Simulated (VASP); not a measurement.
Write the native input for VASP 6.6.1 that does the following.

```yaml
Task: single point
Functional: PBE
Potentials_or_basis: VASP PAW PBE potentials, release 64 (Rb_sv, Tl_d, Ir, F)
Cutoff: 520 eV
k_mesh: 1 × 1 × 1
Occupations: fermi-dirac, width 0.05 eV
Spin: no spin polarisation
Dipole_correction: no
Further_INCAR_settings: LREAL = Auto; ALGO = Fast; EDIFF = 1e-06; NBANDS = 186
```

The structure of Rb8Tl4Ir4F23 (a cell with a defect) lies in POSCAR:

```
Rb8Tl4Ir4F23
1.0
    9.2540160000      0.0000000000      0.0000000000
    0.0000000000      9.2540160000      0.0000000000
    0.0000000000      0.0000000000      9.2540160000
Rb Tl Ir F
8 4 4 23
Direct
    0.7071956651      0.8052936152      0.7542238959
    0.2369025513      0.2279010540      0.2356598476
    0.2589794528      0.2265610952      0.7361776768
    0.7363721870      0.7654082292      0.2436996003
    0.3033385721      0.7020519524      0.2585472080
    0.7663159433      0.2430512331      0.6994044532
    0.7523760495      0.2560401884      0.2947260951
    0.1695912348      0.7550559671      0.7455573883
    0.4968221365      0.5065152254      0.5749611844
   -0.0060730390      0.0094553543      0.4686938082
   -0.0379294784      0.4936019129      0.0118110883
    0.4679049615     -0.0308298581      0.0071644570
   -0.0139290877      0.0120920474     -0.0164253012
    0.4610754941      0.4686721959     -0.0553813609
    0.4923808215      0.0377781927      0.5052617156
    0.0071212326      0.5035543487      0.5275331272
    0.2229086269      0.5144253046      0.5747558682
    0.5639389428      0.4962818305      0.3105786720
    0.7821685201      0.5124261726      0.5010041046
    0.4719464501      0.2537168728      0.5290784023
    0.5244101588      0.8214379573      0.4892686591
    0.7111615109      0.0401231206      0.4785489889
   -0.0354440710     -0.0247135946      0.1967578184
    0.2780522532      0.0276960835      0.5215033127
   -0.0458287515      0.7294778829      0.5585791077
    0.0378970600      0.2853139653      0.4969950344
   -0.0361140504      0.0225307585      0.7508956112
    0.6618748012      0.4965952080     -0.0868703923
   -0.0193753717      0.4857134459      0.7596269555
    0.2372267349      0.5057479909     -0.0029500705
   -0.0444131499      0.2302567880      0.0386102639
    0.0285605731      0.8002579637     -0.0090123034
    0.0422087016      0.5323418503      0.3212767300
    0.2067102542      0.0018802647     -0.0600604105
    0.5133338866      0.0339852449      0.7182179067
    0.7608372408     -0.0012102854     -0.0245082784
    0.4832388446      0.6736318589      0.0385130088
    0.4344924409      0.2548731275     -0.0343634591
    0.4508096809      0.0089366606      0.2953960745
```

The input as run:

INCAR

```
ALGO = Fast
EDIFF = 1E-6
ENCUT = 520
GGA = PE
ISIF = 2
ISMEAR = -1
LASPH = True
LCHARG = False
LREAL = Auto
LWAVE = False
NBANDS = 186
NELM = 100
PREC = Accurate
SIGMA = 0.05
```

KPOINTS

```
k-points
0
Gamma
  1 1 1
```

Potentials or basis: VASP PAW PBE potentials, release 64 (Rb_sv, Tl_d, Ir, F).

Launch:

```console
$ cat potpaw_PBE.64/Rb_sv/POTCAR potpaw_PBE.64/Tl_d/POTCAR potpaw_PBE.64/Ir/POTCAR potpaw_PBE.64/F/POTCAR > POTCAR
$ mpirun -np 1 vasp_gam > vasp.out
```

It gave:

The pressure is 0.6 GPa and the largest force is 3.725 eV/Å. The band gap on the k mesh is none (metal or under the smearing width).

Caveat: an odd number of electrons without spin polarisation forces a metal; a magnetic or distorted state may lie lower.

Run time: 3.4 min on 1 thread of AMD EPYC 9R45 96-Core Processor (Zen 5) (shared host), peak memory 0.75 GiB.
